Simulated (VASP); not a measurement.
Set up this calculation in VASP 6.6.1, as the native input.

- Task: single point
- Functional: PBE
- Potentials or basis: VASP PAW PBE potentials, release 64 (H, Si, Ga_d, Ca_sv)
- Cutoff: 520 eV
- k mesh: 2 × 2 × 3
- Occupations: fermi-dirac, width 0.05 eV
- Spin: no spin polarisation
- Dipole correction: no
- Further INCAR settings: LREAL = Auto; ALGO = Fast; EDIFF = 1e-06; NBANDS = 68

The structure of Ca4Ga4Si4H3 (a cell with a defect) lies in POSCAR:

```
Ca4Ga4Si4H3
1.0
    8.1659976100      0.0000020800      0.0000000000
   -4.0829980000      7.0719618400      0.0000000000
    0.0000000000      0.0000000000      4.7533670000
H Si Ga Ca
3 4 4 4
Direct
    0.3235011716      0.1590382347      0.9194164894
    0.4589856947      0.7288749801      0.9619713773
    0.8259918131      0.1510721220      0.9145595112
    0.1675711245      0.3407609806      0.4503481427
    0.1679231823      0.8232914405      0.4456495785
    0.6645753815      0.3331507821      0.4578773320
    0.6655704740      0.8274304568      0.3968357587
    0.3250989985      0.1601229403      0.5378749421
    0.3463992906      0.6724883967      0.5972040450
    0.8293480136      0.1590311572      0.5396118162
    0.8329003489      0.6694400189      0.5528821991
    0.0038377600      0.0030531828     -0.0042961126
   -0.0121220818      0.4886686472      0.0012856150
    0.4987105741      0.0130642620      0.0024946527
    0.4988206169      0.4844939834      0.0042628730
```

These files were run (other wordings do the same):

INCAR

```
SYSTEM = Ca4Ga4Si4H3
PREC     = Accurate       ! precision mode
ENCUT    = 520            ! plane-wave cutoff, eV
EDIFF    = 1E-6           ! SCF threshold, eV
ISMEAR   = -1             ! smearing method
SIGMA    = 0.05           ! smearing width, eV
LREAL    = Auto         
LASPH    = .True.         ! aspherical terms in the spheres
NELM     = 80             ! most SCF steps
ALGO     = Fast           ! electronic algorithm
ISIF     = 2              ! what is computed and relaxed
LWAVE    = .False.        ! write WAVECAR
LCHARG   = .True.         ! write CHGCAR
GGA      = PE             ! functional
LELF     = .True.         ! ELF
LVHAR    = .True.       
NBANDS   = 68             ! bands
```

KPOINTS

```
Automatic mesh
0
Gamma
  2 2 3
  0 0 0
```

Potentials or basis: VASP PAW PBE potentials, release 64 (H, Si, Ga_d, Ca_sv).

Run with:

```console
$ cat potpaw_PBE.64/H/POTCAR potpaw_PBE.64/Si/POTCAR potpaw_PBE.64/Ga_d/POTCAR potpaw_PBE.64/Ca_sv/POTCAR > POTCAR
$ mpirun -np 1 vasp_std > vasp.out
```

Results of the run:

```json
{
 "Pressure": "0.2 GPa",
 "Largest force": "0.709 eV/Å",
 "Band gap on the k mesh": "none (metal or under the smearing width)"
}
```

Caveat: the k mesh is coarse (spacing up to 0.44 Å⁻¹), so the values aren't converged.

Run time: 10 min on 1 thread of Intel(R) Xeon(R) Platinum 8488C (Sapphire Rapids), on a shared host, peak memory 0.43 GiB.
